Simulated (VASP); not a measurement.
# Gap of SnS2 (Berndtite-2T), level by level, part 4 of 8

How does the gap of SnS2 (Berndtite-2T) depend on the functional? LASPH is on for some levels and off for others; the table marks which. The start is a cell from a database of measured crystal structures.

VASP 6.6.1, plane waves and PAW; the level of theory is named at each step.

Still holding for the runs below: Spin-orbit coupling is off here; with elements this heavy it splits and shifts levels by tenths of an eV or more.

So far, least gap on mesh and path (eV): step 2 (bands, level LDA, k 4×4×3) 1.25; step 3 (bands, level PBEsol, k 4×4×3) 1.33; step 4 (bands, level PBE, k 4×4×3) 1.42; step 5 (bands, level TB-mBJ, k 4×4×3) 2.24; step 6 (bands, level BLYP, k 4×4×3) 1.42.

The database entry behind the starting cell differs from later determinations by our own check (c about 0.5 % short), so it need not match the best structure at ambient conditions.

## (8) Bands with HSE06, k 4×4×3

This step: HSE06; plane waves and PAW (Sn_d, S) (VASP 6.6.1).

HSE06 mixes in a quarter of exact exchange at short range, at far higher cost; in semiconductors this cures much of the gap error, while metals seldom gain.

INCAR

```
SYSTEM = SnS2
PREC = Accurate
ENCUT = 400
EDIFF = 1E-06
NELM = 100
ISMEAR = 0
SIGMA = 0.02
LREAL = .FALSE.
ALGO = Normal
LHFCALC = .TRUE.
AEXX = 0.25
GGA = PE
HFSCREEN = 0.2
LASPH = .TRUE.
NBANDS = 19
PRECFOCK = Fast
LORBIT = 11
LWAVE = .FALSE.
LCHARG = .FALSE.
KPAR = 4
```

POSCAR

```
SnS2
1.0
    3.6390000000      0.0000000000      0.0000000000
   -1.8195000000      3.1514664444      0.0000000000
    0.0000000000      0.0000000000      5.8680000000
Sn S
1 2
Direct
    0.0000000000      0.0000000000      0.0000000000
    0.3333333333      0.6666666667      0.2500000000
    0.6666666667      0.3333333333      0.7500000000
```

KPOINTS

```
Automatic mesh
0
Gamma
4 4 3
0 0 0
```

KPOINTS_OPT

```
Line mode
6
Line-mode
Reciprocal
  0.00000000   0.00000000   0.00000000 GAMMA
  0.50000000   0.00000000   0.00000000 M

  0.50000000   0.00000000   0.00000000 M
  0.33333333   0.33333333   0.00000000 K

  0.33333333   0.33333333   0.00000000 K
  0.00000000   0.00000000   0.00000000 GAMMA

  0.00000000   0.00000000   0.00000000 GAMMA
  0.00000000   0.00000000   0.50000000 A

  0.00000000   0.00000000   0.50000000 A
  0.50000000   0.00000000   0.50000000 L

  0.50000000   0.00000000   0.50000000 L
  0.33333333   0.33333333   0.50000000 H

  0.33333333   0.33333333   0.50000000 H
  0.00000000   0.00000000   0.50000000 A

  0.50000000   0.00000000   0.50000000 L
  0.50000000   0.00000000   0.00000000 M

  0.33333333   0.33333333   0.00000000 K
  0.33333333   0.33333333   0.50000000 H
```

Potentials, in the order of the species: Sn_d and S (PBE family, release 64).

The WAVECAR or CHGCAR of an earlier step is read.

Started as:

```bash
$ mpirun -np 4 vasp_std
```

Numbers of over 12 decimals in the logs are rounded to 6 here.

Log:

```text
[banner, memory and clock lines left out]
running    4 mpi-ranks, on    1 nodes
[...]
LDA part: xc-table for (Slater+PW92), standard interpolation
 found WAVECAR, reading the header
 POSCAR, INCAR and KPOINTS ok, starting setup
[...]
reading WAVECAR
 the WAVECAR file was read successfully
 initial charge from wavefunction
 entering main loop
       N       E                     dE             d eps       ncg     rms          rms(c)
DAV:   1    -0.161537380295E+02   -0.16154E+02   -0.50215E-01   379   0.605E+00    0.158E+00
DAV:   2    -0.161627481669E+02   -0.90101E-02   -0.41147E-02   371   0.123E+00    0.103E+00
DAV:   3    -0.161620120149E+02    0.73615E-03   -0.28969E-03   528   0.385E-01    0.656E-01
DAV:   4    -0.161617767627E+02    0.23525E-03   -0.36950E-04   422   0.145E-01    0.376E-01
DAV:   5    -0.161616919260E+02    0.84837E-04   -0.64492E-05   396   0.727E-02    0.213E-01
DAV:   6    -0.161616633570E+02    0.28569E-04   -0.26960E-05   384   0.430E-02    0.118E-01
[...]
DAV:   8    -0.161616528794E+02    0.25144E-05   -0.15115E-06   282   0.109E-02    0.411E-02
DAV:   9    -0.161616522847E+02    0.59467E-06   -0.67397E-07   201   0.784E-03
   1 F= -.16161652E+02 E0= -.16161652E+02  d E =-.850929E-33
 Start KPOINTS_OPT (optional k-point list driver)
k-point batch [1-9\54]
       N       E                     dE             ncg
DAV:   1     0.373046604255E+03   -0.42116E+04      351
DAV:   2    -0.156985262748E+04   -0.19429E+04      369
DAV:   3    -0.182749040170E+04   -0.25764E+03      399
DAV:   4    -0.184572277380E+04   -0.18232E+02      405
DAV:   5    -0.184616034141E+04   -0.43757E+00      499
DAV:   6    -0.184616650896E+04   -0.61675E-02      460
DAV:   7    -0.184616660040E+04   -0.91448E-04      521
DAV:   8    -0.184616660122E+04   -0.82086E-06      382
[...]
k-point batch [46-54\54]
       N       E                     dE             ncg
DAV:   1     0.139111194149E+03   -0.72610E+04      356
DAV:   2    -0.169234957163E+04   -0.18315E+04      375
DAV:   3    -0.190090044016E+04   -0.20855E+03      391
DAV:   4    -0.190990878944E+04   -0.90083E+01      443
DAV:   5    -0.191015444801E+04   -0.24566E+00      529
DAV:   6    -0.191015776887E+04   -0.33209E-02      484
DAV:   7    -0.191015781066E+04   -0.41789E-04      540
DAV:   8    -0.191015781104E+04   -0.38295E-06      369
```

It took 9.4 min on 4 MPI ranks of AMD EPYC 7R43, shared host; peak memory 0.94 GiB; 38 min of CPU time.

Parts of OUTCAR (step 8):

```text
 POSITION                                       TOTAL-FORCE (eV/Angst)
 -----------------------------------------------------------------------------------
      0.00000      0.00000      0.00000         0.000000     -0.000000      0.000000
     -0.00000      2.10098      1.46700         0.000000     -0.000000     -0.292877
      1.81950      1.05049      4.40100        -0.000000      0.000000      0.292877
 -----------------------------------------------------------------------------------
    total drift:                                0.000000      0.000001      0.000002

  FREE ENERGIE OF THE ION-ELECTRON SYSTEM (eV)
  ---------------------------------------------------
  free  energy   TOTEN  =       -16.1616522847 eV

  energy  without entropy=      -16.1616522847  energy(sigma->0) =      -16.16165228

[... 1 part as in an earlier step ...]

[... 2 further parts left out ...]
[key lines of the parts left out:]
E-fermi :   4.3159
```

The k-mesh is coarse for exact exchange; levels may shift by about 0.1 eV on a finer one.

Electronic bands along the path, in eV, zero at the valence-band top; v1 is the highest filled band, c1 the lowest empty one:

| point | v4 | v3 | v2 | v1 | c1 | c2 | c3 | c4 |
| --- | --- | --- | --- | --- | --- | --- | --- | --- |
| Γ | -0.69 | -0.36 | -0.36 | -0.02 | 2.99 | 4.65 | 6.59 | 6.59 |
| 0.40 of the way | -1.81 | -1.73 | -0.11 | -0.10 | 3.90 | 5.65 | 7.02 | 7.26 |
| M | -3.03 | -2.79 | -1.10 | -0.28 | 2.59 | 5.53 | 6.94 | 7.32 |
| 0.60 of the way | -3.62 | -3.01 | -1.46 | -1.21 | 3.06 | 7.40 | 7.48 | 8.10 |
| K | -3.89 | -3.51 | -1.54 | -1.54 | 2.97 | 8.27 | 8.27 | 9.06 |
| 0.40 of the way | -3.77 | -1.82 | -1.55 | -0.37 | 3.58 | 7.25 | 7.41 | 7.89 |
| Γ | -0.69 | -0.36 | -0.36 | -0.02 | 2.99 | 4.65 | 6.59 | 6.59 |
| 0.40 of the way | -0.73 | -0.73 | -0.30 | -0.30 | 3.50 | 4.69 | 6.48 | 6.48 |
| A | -0.78 | -0.78 | -0.21 | -0.21 | 4.20 | 4.74 | 6.30 | 6.30 |
| 0.60 of the way | -2.11 | -1.90 | -1.27 | -0.47 | 3.02 | 6.16 | 7.34 | 7.94 |
| L | -2.60 | -1.99 | -0.80 | -0.67 | 2.39 | 5.73 | 6.64 | 7.40 |
| 0.60 of the way | -4.01 | -3.09 | -0.56 | -0.39 | 3.63 | 6.37 | 6.87 | 7.83 |
| H | -4.48 | -3.91 | -0.38 | -0.38 | 4.15 | 6.47 | 6.47 | 8.38 |
| 0.40 of the way | -3.28 | -2.30 | -0.80 | -0.73 | 3.78 | 6.48 | 7.53 | 7.71 |
| A | -0.78 | -0.78 | -0.21 | -0.21 | 4.20 | 4.74 | 6.30 | 6.30 |
| jump to L | -2.60 | -1.99 | -0.80 | -0.67 | 2.39 | 5.73 | 6.64 | 7.40 |
| 0.40 of the way | -2.67 | -2.43 | -0.75 | -0.53 | 2.33 | 5.65 | 7.22 | 7.52 |
| M | -3.03 | -2.79 | -1.10 | -0.28 | 2.59 | 5.53 | 6.94 | 7.32 |
| jump to K | -3.89 | -3.51 | -1.54 | -1.54 | 2.97 | 8.27 | 8.27 | 9.05 |
| 0.40 of the way | -4.13 | -3.65 | -1.12 | -1.12 | 3.34 | 7.55 | 7.55 | 8.87 |
| H | -4.48 | -3.91 | -0.38 | -0.38 | 4.15 | 6.47 | 6.47 | 8.38 |

Of the projections kept (Sn, S), the largest for each band there; the rest of the weight can lie on other orbitals:

| point | v4 | v3 | v2 | v1 | c1 | c2 | c3 | c4 |
| --- | --- | --- | --- | --- | --- | --- | --- | --- |
| Γ | S 0.80 | S 0.90 | S 0.90 | S 0.92 | S 0.52 | Sn 0.68 | Sn 0.83 | Sn 0.83 |
| M | S 0.78 | S 0.68 | S 0.89 | S 0.90 | Sn 0.55 | Sn 0.64 | Sn 0.55 | Sn 0.70 |
| K | S 0.67 | S 0.62 | S 0.92 | S 0.92 | Sn 0.51 | S 0.60 | S 0.60 | S 0.63 |
| Γ | S 0.80 | S 0.90 | S 0.90 | S 0.92 | S 0.52 | Sn 0.68 | Sn 0.83 | Sn 0.83 |
| A | S 0.81 | S 0.81 | S 0.89 | S 0.89 | S 0.53 | Sn 0.69 | Sn 0.86 | Sn 0.86 |
| L | S 0.66 | S 0.76 | S 0.90 | S 0.91 | Sn 0.54 | S 0.59 | Sn 0.82 | Sn 0.80 |

The electronic bands as a text plot (rows in eV, shown from -7.7 to 6.3 only):

```
    6.0 |    ++  +          ++    ++ ++++++++       ++  ++
    5.4 | +++  ++           ++      +                 ++  +++
    4.8 |+                    ++++++                    +
    4.3 |                 ++      +++         ++      +++       +
    3.7 | +++           ++  ++  ++   ++      +  ++++++         +
    3.1 |+   ++   ++++++      ++       +    +                ++
    2.5 |      +++                      ++++             ++++
    1.9 |
    1.3 |
    0.7 |
    0.2 |****             *****
   -0.4 |**  *****      **  **********************  *********   *
   -1.0 | *    *****  **  **    *****  ****       ****  ***** **
   -1.6 | ***      *******  **   *  ***             ****     *
   -2.2 |    **                   ***  *****      *********
   -2.8 |    *******  **  **         ** *****            ****
   -3.3 |  **  *  ****    **                *** ******       *
   -3.9 |    **     ******             *     * ***           ****
   -4.5 |      *****  **                      ******        *  **
   -5.1 |                         ***   ******        ******
   -5.7 |                       **   **             **
   -6.3 |******           ******       *
   -6.8 |      *        **                        **
   -7.4 |       ********                **********       ********
         Γ      M    K        Γ   A       L    H       A|L M|K  H
```

The gap is 2.33 eV, indirect. Against LDA that is +1.08 eV; this run took 12 times the core time, on fewer points of the path.

## (9) Bands with B3LYP, k 4×4×3

This step: B3LYP; plane waves and PAW (Sn_d, S) (VASP 6.6.1).

B3LYP, with a fifth of exact exchange, was fitted to molecules.

INCAR, as its differences from that of step 8:

```diff
@@ -10,5 +10,7 @@
 LHFCALC = .TRUE.
-AEXX = 0.25
-GGA = PE
-HFSCREEN = 0.2
+AEXX = 0.2
+GGA = B3
+AGGAX = 0.72
+AGGAC = 0.81
+ALDAC = 0.19
 LASPH = .TRUE.
@@ -16,2 +18,3 @@
 PRECFOCK = Fast
+HFRCUT = -1
 LORBIT = 11
```

POSCAR is that of step 8.

KPOINTS is that of step 8.

KPOINTS_OPT is that of step 8.

Started as:

```bash
$ mpirun -np 4 vasp_std
```

Log:

```text
[banner, memory and clock lines left out]
running    4 mpi-ranks, on    1 nodes
[...]
[... a notice as in an earlier step ...]

 LDA part: xc-table for (Slater(with rela. corr.)+VWN3), standard interpolation
 found WAVECAR, reading the header
 POSCAR, INCAR and KPOINTS ok, starting setup
[...]
HFRCUT set to (new)   9.170207
 reading WAVECAR
 the WAVECAR file was read successfully
 initial charge from wavefunction
 entering main loop
       N       E                     dE             d eps       ncg     rms          rms(c)
DAV:   1    -0.150717769605E+02   -0.15072E+02   -0.38419E-01   379   0.436E+00    0.568E-01
DAV:   2    -0.150686219768E+02    0.31550E-02   -0.48119E-02   439   0.189E+00    0.586E-01
DAV:   3    -0.150659466394E+02    0.26753E-02   -0.12982E-02   430   0.790E-01    0.446E-01
DAV:   4    -0.150663904063E+02   -0.44377E-03   -0.28907E-03   384   0.294E-01    0.341E-01
DAV:   5    -0.150663696375E+02    0.20769E-04   -0.12977E-04   483   0.134E-01    0.227E-01
[...]
DAV:   7    -0.150663583452E+02   -0.17452E-05   -0.16319E-05   384   0.238E-02    0.859E-02
DAV:   8    -0.150663583997E+02   -0.54442E-07   -0.19643E-06   291   0.958E-03
   1 F= -.15066358E+02 E0= -.15066358E+02  d E =-.647924E-26
 Start KPOINTS_OPT (optional k-point list driver)
k-point batch [1-9\54]
       N       E                     dE             ncg
DAV:   1     0.424184425802E+03   -0.41605E+04      348
DAV:   2    -0.153386599922E+04   -0.19581E+04      377
DAV:   3    -0.178481876058E+04   -0.25095E+03      391
DAV:   4    -0.179987476337E+04   -0.15056E+02      416
DAV:   5    -0.180024431827E+04   -0.36955E+00      491
DAV:   6    -0.180024909851E+04   -0.47802E-02      476
DAV:   7    -0.180024916322E+04   -0.64709E-04      524
DAV:   8    -0.180024916371E+04   -0.48938E-06      377
[...]
k-point batch [46-54\54]
       N       E                     dE             ncg
DAV:   1     0.194192430637E+03   -0.72060E+04      348
DAV:   2    -0.164851087221E+04   -0.18427E+04      375
DAV:   3    -0.185418095473E+04   -0.20567E+03      391
DAV:   4    -0.186264159859E+04   -0.84606E+01      451
DAV:   5    -0.186286153295E+04   -0.21993E+00      497
DAV:   6    -0.186286536025E+04   -0.38273E-02      492
DAV:   7    -0.186286540992E+04   -0.49673E-04      532
DAV:   8    -0.186286541037E+04   -0.44153E-06      372
```

It took 13 min on 4 MPI ranks; peak memory 0.63 GiB.

OUTCAR, selected parts (step 9):

```text
 POSITION                                       TOTAL-FORCE (eV/Angst)
 -----------------------------------------------------------------------------------
      0.00000      0.00000      0.00000        -0.000000      0.000000      0.000000
     -0.00000      2.10098      1.46700         0.000000     -0.000000     -0.004010
      1.81950      1.05049      4.40100         0.000000      0.000000      0.004010
 -----------------------------------------------------------------------------------
    total drift:                               -0.000001     -0.000001      0.000005

  FREE ENERGIE OF THE ION-ELECTRON SYSTEM (eV)
  ---------------------------------------------------
  free  energy   TOTEN  =       -15.0663583997 eV

  energy  without entropy=      -15.0663583997  energy(sigma->0) =      -15.06635840

[... 2 parts as in an earlier step ...]

[... 1 further part left out ...]
[key lines of the parts left out:]
E-fermi :   4.3367
```

The k-mesh is coarse for unscreened exact exchange, which converges slowly with it.

The electronic bands at the labelled points (eV, zero at the valence-band top; v1 is the highest filled band, c1 the lowest empty one):

| point | v4 | v3 | v2 | v1 | c1 | c2 | c3 | c4 |
| --- | --- | --- | --- | --- | --- | --- | --- | --- |
| Γ | -0.72 | -0.37 | -0.37 | -0.02 | 3.24 | 5.15 | 6.95 | 6.95 |
| 0.40 of the way | -1.78 | -1.72 | -0.12 | -0.11 | 4.18 | 6.04 | 7.40 | 7.57 |
| M | -2.98 | -2.75 | -1.08 | -0.29 | 2.97 | 5.97 | 7.49 | 7.66 |
| 0.60 of the way | -3.52 | -2.94 | -1.44 | -1.21 | 3.35 | 7.78 | 7.92 | 8.56 |
| K | -3.79 | -3.45 | -1.53 | -1.53 | 3.28 | 8.63 | 8.63 | 9.46 |
| 0.40 of the way | -3.68 | -1.78 | -1.51 | -0.36 | 3.87 | 7.59 | 7.75 | 8.21 |
| Γ | -0.72 | -0.37 | -0.37 | -0.02 | 3.24 | 5.15 | 6.95 | 6.95 |
| 0.40 of the way | -0.76 | -0.76 | -0.31 | -0.31 | 3.76 | 5.18 | 6.84 | 6.84 |
| A | -0.82 | -0.82 | -0.22 | -0.22 | 4.48 | 5.23 | 6.65 | 6.65 |
| 0.60 of the way | -2.10 | -1.87 | -1.28 | -0.51 | 3.36 | 6.59 | 7.79 | 8.26 |
| L | -2.57 | -1.93 | -0.79 | -0.68 | 2.74 | 6.18 | 7.04 | 8.01 |
| 0.60 of the way | -3.90 | -3.03 | -0.53 | -0.38 | 3.91 | 6.78 | 7.26 | 8.17 |
| H | -4.37 | -3.86 | -0.37 | -0.37 | 4.43 | 6.86 | 6.86 | 8.69 |
| 0.40 of the way | -3.18 | -2.26 | -0.77 | -0.74 | 4.05 | 6.87 | 7.91 | 8.07 |
| A | -0.82 | -0.82 | -0.22 | -0.22 | 4.48 | 5.23 | 6.65 | 6.65 |
| jump to L | -2.57 | -1.93 | -0.79 | -0.68 | 2.74 | 6.18 | 7.04 | 8.01 |
| 0.40 of the way | -2.64 | -2.38 | -0.73 | -0.54 | 2.68 | 6.12 | 7.62 | 8.06 |
| M | -2.98 | -2.75 | -1.08 | -0.29 | 2.97 | 5.97 | 7.49 | 7.66 |
| jump to K | -3.79 | -3.45 | -1.53 | -1.53 | 3.28 | 8.63 | 8.63 | 9.46 |
| 0.40 of the way | -4.03 | -3.60 | -1.11 | -1.11 | 3.65 | 7.93 | 7.93 | 9.20 |
| H | -4.37 | -3.86 | -0.37 | -0.37 | 4.43 | 6.86 | 6.86 | 8.69 |

Of the projections kept (Sn, S), the largest for each band there; the rest of the weight can lie on other orbitals:

| point | v4 | v3 | v2 | v1 | c1 | c2 | c3 | c4 |
| --- | --- | --- | --- | --- | --- | --- | --- | --- |
| Γ | S 0.80 | S 0.90 | S 0.90 | S 0.92 | S 0.53 | Sn 0.69 | Sn 0.83 | Sn 0.83 |
| M | S 0.78 | S 0.68 | S 0.89 | S 0.91 | Sn 0.53 | Sn 0.65 | Sn 0.57 | Sn 0.70 |
| K | S 0.68 | S 0.63 | S 0.92 | S 0.92 | S 0.51 | S 0.58 | S 0.58 | Sn 0.56 |
| Γ | S 0.80 | S 0.90 | S 0.90 | S 0.92 | S 0.53 | Sn 0.69 | Sn 0.83 | Sn 0.83 |
| A | S 0.81 | S 0.81 | S 0.89 | S 0.89 | S 0.55 | Sn 0.70 | Sn 0.86 | Sn 0.86 |
| L | S 0.66 | S 0.76 | S 0.90 | S 0.91 | Sn 0.52 | S 0.57 | Sn 0.82 | Sn 0.82 |

The electronic bands as a text plot (rows in eV, shown from -7.7 to 6.7 only):

```
    6.4 |    +++ +          ++    ++ ++++++++       ++  +++
    5.8 | +++   +           ++      +                 ++   ++
    5.2 |+                    ++++++                    +
    4.6 |                 ++      +++         ++      +++       +
    4.0 | +++           ++  ++  ++   ++      +  ++++++         +
    3.4 |+   +++ +++++++      ++       +    +                ++
    2.8 |       +                       ++++             ++++
    2.2 |
    1.6 |
    1.0 |
    0.4 |
   -0.2 |*********      ****************    ******    ***  **   *
   -0.8 |**    ****   **  ***********   ******  ************* **
   -1.4 | *       ****  **  **   *  ****            ****     *
   -2.0 |  ****       ****  **    ***  *****      **  ****
   -2.6 |    *****    **  **         ** *****       **   ****
   -3.2 |  **  *******    **                **  ******      **
   -3.8 |    **    *******             *     *****           ****
   -4.4 |      *****  **                      ******        *  **
   -5.0 |                         ***   ******        ******
   -5.6 |                       **   **             **
   -6.2 |******           ******       *
   -6.8 |      *        **                        **
   -7.4 |       ********                **********       ********
         Γ      M    K        Γ   A       L    H       A|L M|K  H
```

The gap is 2.68 eV, indirect. Against LDA that is +1.43 eV; this run took 16 times the core time, on fewer points of the path.

[end of part 4 of 8]

[Lines on the potential files, build, host, timing and source positions are cut from VASP's logs without a mark.]

[Logs are printed without paths, hosts, clocks, repeated set-up lines and the standing remarks that a program may print on its own settings, such as how far it seeks lower states.]

[Hosts, paths, dates, database ids (printed as entryN), source tags and the programs' standing remarks are cut or masked in the printed files.]

[A measured line is paired with the nearest computed mode of its activity, which favours agreement.]

[In band tables of VASP the shares of atoms and orbitals are scaled to a sum of 1 inside the atoms' spheres.]
